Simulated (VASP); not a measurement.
# What goes wrong when the modes of ZrSiS are computed with a bad input, part 2 of 2

Aim: see how common mistakes in a phonon run show up, on ZrSiS. The starting structure is a measured crystal structure from the Crystallography Open Database.

VASP 6.6.1.

Results so far: reference Eg (3) 361.8 cm⁻¹.

## Step 3: Modes with a loose electronic threshold

Level of this step: LDA; plane waves and PAW (Zr_sv, S, Si) (VASP).

A slip made on purpose: a loose electronic threshold. Against step 2 the input has EDIFF = 1E-04 (also changed: NELM).

INCAR reads:

```
SYSTEM = ZrSiS
PREC = Accurate
ENCUT = 450
EDIFF = 1E-04
NELM = 60
ISMEAR = 0
SIGMA = 0.05
LREAL = .FALSE.
ALGO = Normal
GGA = CA
NBANDS = 28
LASPH = .TRUE.
LORBIT = 11
LWAVE = .FALSE.
LCHARG = .FALSE.
KPAR = 8
IBRION = 6
NFREE = 2
POTIM = 0.015
NSW = 1
ISIF = 2
```

POSCAR reads:

```
ZrSiS
1.0
    3.4962769938      0.0000000000      0.0000000000
    0.0000000000      3.4962769938      0.0000000000
    0.0000000000      0.0000000000      7.9941017458
Zr S Si
2 2 2
Direct
    0.5000000000      0.0000000000      0.7291061012
    0.0000000000      0.5000000000      0.2708938988
    0.5000000000      0.0000000000      0.3797797695
    0.0000000000      0.5000000000      0.6202202305
    0.5000000000      0.5000000000      0.0000000000
    0.0000000000      0.0000000000      0.0000000000
```

KPOINTS reads:

```
Automatic mesh
0
Gamma
8 8 4
0 0 0
```

PAW data sets: Zr_sv, S and Si (LDA family, release 64).

The run is started by

```bash
$ mpirun -np 8 vasp_std
```

Output:

```text
[banner, memory and clock lines left out]
running    8 mpi-ranks, on    1 nodes
[...]
[... a notice as in an earlier step ...]

 LDA part: xc-table for (Slater(with rela. corr.)+CA(PZ))
 , standard interpolation
 POSCAR, INCAR and KPOINTS ok, starting setup
[...]
entering main loop
       N       E                     dE             d eps       ncg     rms          rms(c)
[... 9 cycles as in an earlier step ...]
DAV:  10    -0.480629036241E+02    0.79041E-06   -0.70984E-04  3292   0.193E-01
   1 F= -.48062904E+02 E0= -.48062414E+02  d E =-.978700E-03
[... from here on, the cycles between the ionic steps are left out ...]
   2 F= -.48061678E+02 E0= -.48061191E+02  d E =-.974226E-03
   3 F= -.48061691E+02 E0= -.48061204E+02  d E =-.974434E-03
   4 F= -.48061203E+02 E0= -.48060767E+02  d E =-.872569E-03
   5 F= -.48061155E+02 E0= -.48060607E+02  d E =-.109633E-02
   6 F= -.48061917E+02 E0= -.48061429E+02  d E =-.977391E-03
   7 F= -.48061876E+02 E0= -.48061389E+02  d E =-.974540E-03
   8 F= -.48062042E+02 E0= -.48061544E+02  d E =-.994226E-03
   9 F= -.48061966E+02 E0= -.48061481E+02  d E =-.971336E-03
  10 F= -.48061997E+02 E0= -.48061507E+02  d E =-.980095E-03
  11 F= -.48061973E+02 E0= -.48061483E+02  d E =-.979792E-03
  12 F= -.48061831E+02 E0= -.48061343E+02  d E =-.974451E-03
  13 F= -.48061820E+02 E0= -.48061331E+02  d E =-.978990E-03
 Finite differences progress:
  Degree of freedom:   6/  6
  Displacement:        2/  2
  Total:              12/ 12
```

It took 83 s on 8 MPI ranks of Intel Xeon 6975P-C (Granite Rapids), shared host; peak memory 3.5 GiB; 9.4 min of CPU time.

OUTCAR, selected parts (step 3):

```text
  Total        0.0184379     -0.0093602      0.0037860      0.0000000      0.0000000      0.0000000
  in kB        0.3023013     -0.1534664      0.0620740      0.0000000      0.0000000      0.0000000
  external PRESSURE =       0.0703030 kB  Pullay stress =       0.0000000 kB

 POSITION                                       TOTAL-FORCE (eV/Angst)
 -----------------------------------------------------------------------------------
      1.74814      0.00000      5.82855         0.000000      0.000000     -0.053956
      0.00000      1.74814      2.16555         0.000000      0.000000     -0.053130
      1.74814      0.00000      3.03600         0.000000      0.000000     -0.012401
      0.00000      1.74814      4.95810         0.000000      0.000000     -0.012900
      1.74814      1.74814     -0.01500         0.000000      0.000000      0.138115
      0.00000      0.00000      0.00000         0.000000      0.000000     -0.005727
 -----------------------------------------------------------------------------------
    total drift:                                0.001472      0.000000     -0.002939

  FREE ENERGIE OF THE ION-ELECTRON SYSTEM (eV)
  ---------------------------------------------------
  free  energy   TOTEN  =       -48.0618203891 eV

  energy  without entropy=      -48.0608413988  energy(sigma->0) =      -48.06133089

[... 2 parts as in an earlier step ...]

[... 1 further part left out ...]
[key lines of the parts left out:]
E-fermi :  10.2833
```

The last energy, forces and stress in OUTCAR belong to the last displaced cell, not to that of POSCAR.

With a loose electronic threshold the modes are at the top Eg (3) 358.5, A2u (2) 336.2 cm⁻¹, at the bottom Eu (1) 197.6, Eg (1) 131.9 cm⁻¹, with 6 more of the listed ones between; the largest shift is -9.7 cm⁻¹, in A2u (2), from the reference.

## Step 4: Modes with a structure that was not relaxed

A slip made on purpose: a structure that was not relaxed. Against step 2 the input has another starting structure (also changed: NELM).

INCAR: that of step 3 with these lines changed.

```diff
@@ -3,3 +3,3 @@
 ENCUT = 450
-EDIFF = 1E-04
+EDIFF = 1E-08
 NELM = 60
```

POSCAR reads:

```
ZrSiS
1.0
    3.5440000000      0.0000000000      0.0000000000
    0.0000000000      3.5440000000      0.0000000000
    0.0000000000      0.0000000000      8.0550000000
Zr S Si
2 2 2
Direct
    0.5000000000      0.0000000000      0.7275000000
    0.0000000000      0.5000000000      0.2725000000
    0.5000000000      0.0000000000      0.3780000000
    0.0000000000      0.5000000000      0.6220000000
    0.5000000000      0.5000000000      0.0000000000
    0.0000000000      0.0000000000      0.0000000000
```

KPOINTS is that of step 3.

The run is started by

```bash
$ mpirun -np 8 vasp_std
```

Output:

```text
[... set-up lines as in an earlier step ...]
 entering main loop
       N       E                     dE             d eps       ncg     rms          rms(c)
DAV:   1     0.295197852932E+03    0.29520E+03   -0.20304E+04  2520   0.132E+03
DAV:   2    -0.259030487011E+02   -0.32110E+03   -0.31354E+03  3084   0.350E+02
DAV:   3    -0.495673678350E+02   -0.23664E+02   -0.23498E+02  4152   0.768E+01
DAV:   4    -0.509123912548E+02   -0.13450E+01   -0.13425E+01  3640   0.171E+01
[...]
DAV:  13    -0.480047898289E+02    0.19180E-06   -0.16294E-06  3640   0.838E-03    0.127E-03
DAV:  14    -0.480047898251E+02    0.38353E-08   -0.10780E-07  3352   0.197E-03    0.667E-04
DAV:  15    -0.480047898232E+02    0.18463E-08   -0.10324E-08  2072   0.635E-04
   1 F= -.48004790E+02 E0= -.48003947E+02  d E =-.168498E-02
[... from here on, the cycles between the ionic steps are left out ...]
   2 F= -.48003719E+02 E0= -.48002881E+02  d E =-.167623E-02
   3 F= -.48003719E+02 E0= -.48002881E+02  d E =-.167623E-02
   4 F= -.48007034E+02 E0= -.48006217E+02  d E =-.163346E-02
   5 F= -.47999451E+02 E0= -.47998571E+02  d E =-.176100E-02
   6 F= -.48003868E+02 E0= -.48003026E+02  d E =-.168429E-02
   7 F= -.48003868E+02 E0= -.48003026E+02  d E =-.168429E-02
   8 F= -.48005376E+02 E0= -.48004544E+02  d E =-.166367E-02
   9 F= -.48002440E+02 E0= -.48001587E+02  d E =-.170529E-02
  10 F= -.48004017E+02 E0= -.48003188E+02  d E =-.165672E-02
  11 F= -.48004017E+02 E0= -.48003188E+02  d E =-.165672E-02
  12 F= -.48003802E+02 E0= -.48002960E+02  d E =-.168388E-02
  13 F= -.48003802E+02 E0= -.48002960E+02  d E =-.168388E-02
 Finite differences progress:
  Degree of freedom:   6/  6
  Displacement:        2/  2
  Total:              12/ 12
```

The job ended after 3.7 min (8 MPI ranks; peak memory 3.8 GiB).

Parts of OUTCAR (step 4):

```text
  Total       -3.1735746     -3.1267215     -2.9165938      0.0000000      0.0000000      0.0000000
  in kB      -50.2581300    -49.5161437    -46.1884687      0.0000000      0.0000000      0.0000000
  external PRESSURE =     -48.6542475 kB  Pullay stress =       0.0000000 kB

 POSITION                                       TOTAL-FORCE (eV/Angst)
 -----------------------------------------------------------------------------------
      1.77200      0.00000      5.86001         0.000000      0.000000      0.198879
      0.00000      1.77200      2.19499         0.000000      0.000000     -0.304763
      1.77200      0.00000      3.04479         0.000000      0.000000      0.087391
      0.00000      1.77200      5.01021         0.000000      0.000000     -0.109252
      1.77200      1.77200     -0.01500         0.000000      0.000000      0.131684
      0.00000      0.00000      0.00000         0.000000      0.000000     -0.003940
 -----------------------------------------------------------------------------------
    total drift:                               -0.000000     -0.000000      0.000051

  FREE ENERGIE OF THE ION-ELECTRON SYSTEM (eV)
  ---------------------------------------------------
  free  energy   TOTEN  =       -48.0038019807 eV

  energy  without entropy=      -48.0021181022  energy(sigma->0) =      -48.00296004

[... 1 part as in an earlier step ...]

[... 2 further parts left out ...]
[key lines of the parts left out:]
E-fermi :   9.8584
```

With a structure that was not relaxed the modes are at the top Eg (3) 328.8, A2u (2) 322.4 cm⁻¹, at the bottom Eu (1) 188.3, Eg (1) 126.0 cm⁻¹, with 6 more of the listed ones between; the largest shift is -33.0 cm⁻¹, in Eg (3), from the reference.

## Step 5: Modes with one-sided displacements

A slip made on purpose: one-sided displacements. Against step 2 the input has NFREE = 1 (also changed: NELM).

INCAR: that of step 4 with these lines changed.

```diff
@@ -17,3 +17,3 @@
 IBRION = 6
-NFREE = 2
+NFREE = 1
 POTIM = 0.015
```

POSCAR reads:

```
ZrSiS
1.0
    3.4962769938      0.0000000000      0.0000000000
    0.0000000000      3.4962769938      0.0000000000
    0.0000000000      0.0000000000      7.9941017458
Zr S Si
2 2 2
Direct
    0.5000000000      0.0000000000      0.7291061012
    0.0000000000      0.5000000000      0.2708938988
    0.5000000000      0.0000000000      0.3797797695
    0.0000000000      0.5000000000      0.6202202305
    0.5000000000      0.5000000000      0.0000000000
    0.0000000000      0.0000000000      0.0000000000
```

KPOINTS is that of step 4.

The run is started by

```bash
$ mpirun -np 8 vasp_std
```

Output:

```text
[... set-up lines as in an earlier step ...]
 entering main loop
       N       E                     dE             d eps       ncg     rms          rms(c)
[... 15 cycles as in an earlier step ...]
   1 F= -.48062906E+02 E0= -.48062418E+02  d E =-.976083E-03
[...]
2 F= -.48061675E+02 E0= -.48061188E+02  d E =-.974509E-03
[...]
3 F= -.48061144E+02 E0= -.48060708E+02  d E =-.871387E-03
[...]
4 F= -.48061876E+02 E0= -.48061388E+02  d E =-.974189E-03
[...]
5 F= -.48061955E+02 E0= -.48061457E+02  d E =-.996367E-03
[...]
6 F= -.48061973E+02 E0= -.48061483E+02  d E =-.979741E-03
[...]
7 F= -.48061802E+02 E0= -.48061313E+02  d E =-.978654E-03
 Finite differences progress:
  Degree of freedom:   6/  6
  Displacement:        1/  1
  Total:               6/  6
```

It took 87 s on 8 MPI ranks; peak memory 3.2 GiB; 11 min of CPU time.

OUTCAR, selected parts (step 5):

```text
  Total        0.0413992     -0.0321446      0.0038265      0.0000000      0.0000000      0.0000000
  in kB        0.6787671     -0.5270319      0.0627380      0.0000000      0.0000000      0.0000000
  external PRESSURE =       0.0714911 kB  Pullay stress =       0.0000000 kB

 POSITION                                       TOTAL-FORCE (eV/Angst)
 -----------------------------------------------------------------------------------
      1.74814      0.00000      5.82855         0.000000      0.000000      0.061253
      0.00000      1.74814      2.16555         0.000000      0.000000      0.062523
      1.74814      0.00000      3.03600         0.000000      0.000000      0.011120
      0.00000      1.74814      4.95810         0.000000      0.000000      0.010867
      1.74814      1.74814      0.01500         0.000000      0.000000     -0.147182
      0.00000      0.00000      0.00000         0.000000      0.000000      0.001419
 -----------------------------------------------------------------------------------
    total drift:                                0.000001      0.000000     -0.000021

  FREE ENERGIE OF THE ION-ELECTRON SYSTEM (eV)
  ---------------------------------------------------
  free  energy   TOTEN  =       -48.0618020023 eV

  energy  without entropy=      -48.0608233484  energy(sigma->0) =      -48.06131268

[... 2 parts as in an earlier step ...]

[... 1 further part left out ...]
[key lines of the parts left out:]
E-fermi :  10.2832
```

With one-sided displacements the modes are at the top Eg (3) 361.8, A2u (2) 346.8 cm⁻¹, at the bottom Eu (1) 197.9, Eg (1) 133.7 cm⁻¹, with 6 more of the listed ones between; the largest shift is +1.4 cm⁻¹, in A1g (1), from the reference.

## Step 6: Modes with low precision and real-space projectors

A slip made on purpose: low precision and real-space projectors. Against step 2 the input has PREC = Low and LREAL = Auto (also changed: NELM).

INCAR reads:

```
SYSTEM = ZrSiS
PREC = Low
ENCUT = 450
EDIFF = 1E-08
NELM = 60
ISMEAR = 0
SIGMA = 0.05
LREAL = Auto
ALGO = Normal
GGA = CA
NBANDS = 28
LASPH = .TRUE.
LORBIT = 11
LWAVE = .FALSE.
LCHARG = .FALSE.
KPAR = 8
IBRION = 6
NFREE = 2
POTIM = 0.015
NSW = 1
ISIF = 2
```

POSCAR is that of step 5.

KPOINTS is that of step 5.

The run is started by

```bash
$ mpirun -np 8 vasp_std
```

Output:

```text
[banner, memory and clock lines left out]
running    8 mpi-ranks, on    1 nodes
[...]
[... a notice as in an earlier step ...]

|                                                                             |
|               ----> ADVICE to this user running VASP <----                  |
|                                                                             |
|     You have a (more or less) 'small supercell' and for smaller cells       |
|     it is recommended to use the reciprocal-space projection scheme!        |
|     The real-space optimization is not efficient for small cells and it     |
|     is also less accurate ...                                               |
|     Therefore, set LREAL=.FALSE. in the INCAR file.                         |
|                                                                             |

 LDA part: xc-table for (Slater(with rela. corr.)+CA(PZ))
 , standard interpolation
 POSCAR, INCAR and KPOINTS ok, starting setup
[...]
entering main loop
[...]
DAV:   4    -0.509332246894E+02   -0.13022E+01   -0.12994E+01  3632   0.168E+01
[...]
DAV:  13    -0.481630381177E+02    0.15389E-06   -0.18395E-06  3776   0.857E-03    0.119E-03
DAV:  14    -0.481630380985E+02    0.19178E-07   -0.15040E-07  3252   0.254E-03    0.638E-04
DAV:  15    -0.481630380972E+02    0.13893E-08   -0.12117E-08  2148   0.609E-04
   1 F= -.48163038E+02 E0= -.48162540E+02  d E =-.996885E-03
[... from here on, the cycles between the ionic steps are left out ...]
   2 F= -.48160551E+02 E0= -.48160053E+02  d E =-.994887E-03
   3 F= -.48160551E+02 E0= -.48160053E+02  d E =-.994883E-03
   4 F= -.48161435E+02 E0= -.48160989E+02  d E =-.890769E-03
   5 F= -.48162945E+02 E0= -.48162387E+02  d E =-.111581E-02
   6 F= -.48152335E+02 E0= -.48151838E+02  d E =-.994697E-03
   7 F= -.48152335E+02 E0= -.48151838E+02  d E =-.994703E-03
   8 F= -.48162941E+02 E0= -.48162433E+02  d E =-.101617E-02
   9 F= -.48150319E+02 E0= -.48149822E+02  d E =-.994369E-03
  10 F= -.48156142E+02 E0= -.48155642E+02  d E =-.998974E-03
  11 F= -.48156142E+02 E0= -.48155642E+02  d E =-.998975E-03
  12 F= -.48158531E+02 E0= -.48158031E+02  d E =-.999198E-03
  13 F= -.48158531E+02 E0= -.48158031E+02  d E =-.999207E-03
 Finite differences progress:
  Degree of freedom:   6/  6
  Displacement:        2/  2
  Total:              12/ 12
```

It took 97 s on 8 MPI ranks; peak memory 2.6 GiB; 12 min of CPU time.

Parts of OUTCAR (step 6):

```text
  Total       -2.0390524     -1.9359564      2.1909685      0.0000000      0.0000000      0.0000000
  in kB      -33.4316361    -31.7413071     35.9224029      0.0000000      0.0000000      0.0000000
  external PRESSURE =      -9.7501801 kB  Pullay stress =       0.0000000 kB

 POSITION                                       TOTAL-FORCE (eV/Angst)
 -----------------------------------------------------------------------------------
      1.74814      0.00000      5.82855         0.000000      0.000000     -0.323399
      0.00000      1.74814      2.16555         0.000000      0.000000     -0.012600
      1.74814      0.00000      3.03600         0.000000      0.000000      0.154838
      0.00000      1.74814      4.95810         0.000000      0.000000     -0.384769
      1.74814      1.74814     -0.01500         0.000000      0.000000      0.672093
      0.00000      0.00000      0.00000         0.000000      0.000000     -0.106164
 -----------------------------------------------------------------------------------
    total drift:                               -0.000000     -0.000000      0.624102

  FREE ENERGIE OF THE ION-ELECTRON SYSTEM (eV)
  ---------------------------------------------------
  free  energy   TOTEN  =       -48.1585310159 eV

  energy  without entropy=      -48.1575318087  energy(sigma->0) =      -48.15803141

[... 2 parts as in an earlier step ...]

[... 1 further part left out ...]
[key lines of the parts left out:]
E-fermi :  10.2804
```

Three frequencies should lie near zero, those of the translations, and here fewer than three do (the smallest in size are -74.1, -74.1 and -130.5 cm⁻¹), so no mode of this run is used. As printed, the frequencies run from -157.0 to 708.8 cm⁻¹, imaginary ones as negative numbers.

## Step 7: The runs compared

| run | ended | Eg (3) | A2u (2) | Eg (2) | B1g | A2u (1) | A1g (1) | Eu (1) | Eg (1) | imaginary modes, each partner counted | core minutes |
| --- | --- | --- | --- | --- | --- | --- | --- | --- | --- | --- | --- |
| reference | converged | 361.8 | 345.9 | 326.5 | 309.7 | 279.9 | 210.5 | 197.9 | 133.7 | 0 | 16.1 |
| a loose electronic threshold | converged | 358.5 | 336.2 | 327.7 | 306.2 | 284.3 | 212.9 | 197.6 | 131.9 | 0 | 11.1 |
| a structure that was not relaxed | converged | 328.8 | 322.4 | 304.6 | 295.9 | 268.6 | 195.2 | 188.3 | 126.0 | 0 | 29.6 |
| one-sided displacements | converged | 361.8 | 346.8 | 326.5 | 309.7 | 281.2 | 211.9 | 197.9 | 133.7 | 0 | 11.6 |
| low precision and real-space projectors | finished, not usable | - | - | - | - | - | - | - | - | - | 12.9 |

Modes are in cm⁻¹, degenerate ones as one, matched between runs by symmetry and order. A number in brackets counts the listed modes of one symmetry from the lowest. The symmetry labels come from an automatic analysis and can be wrong where levels nearly coincide. Between the highest four and the lowest four, 2 more are left out. Core minutes are wall time times ranks of the run shown, on a shared host.

## Step 8: Results

- Eg (3), reference: 361.8 cm⁻¹
- Eg (1), reference: 133.7 cm⁻¹
- Eg (3), a loose electronic threshold: 358.5 cm⁻¹
- Eg (1), a loose electronic threshold: 131.9 cm⁻¹
- Eg (3), a structure that was not relaxed: 328.8 cm⁻¹
- Eg (1), a structure that was not relaxed: 126.0 cm⁻¹
- Eg (3), one-sided displacements: 361.8 cm⁻¹
- Eg (1), one-sided displacements: 133.7 cm⁻¹
- run with low precision and real-space projectors: finished, not usable

In words: Finished, but so rough that the translations don't all come out near zero: low precision and real-space projectors. Finished, but with signs in the output that stand out against the reference: a loose electronic threshold, with modes off by up to -10 cm⁻¹, in A2u (2) (signs: a translation at -8 cm⁻¹ instead of zero); a structure that was not relaxed, with modes off by up to -33 cm⁻¹, in Eg (3) (signs: a pressure of -4.9 GPa on the undisplaced cell and forces of up to 0.25 eV/Å on the undisplaced atoms); one-sided displacements, with modes off by up to +1.4 cm⁻¹, in A1g (1) (signs: a translation at -2 cm⁻¹ instead of zero). Further runs on this material are not shown.

[Lines on the potential files, build, host, timing and source positions are cut from VASP's logs without a mark.]

[Logs are printed without paths, hosts, clocks, repeated set-up lines and the standing remarks that a program may print on its own settings, such as how far it seeks lower states.]

[Hosts, paths, dates, database ids (printed as entryN), source tags and the programs' standing remarks are cut or masked in the printed files.]
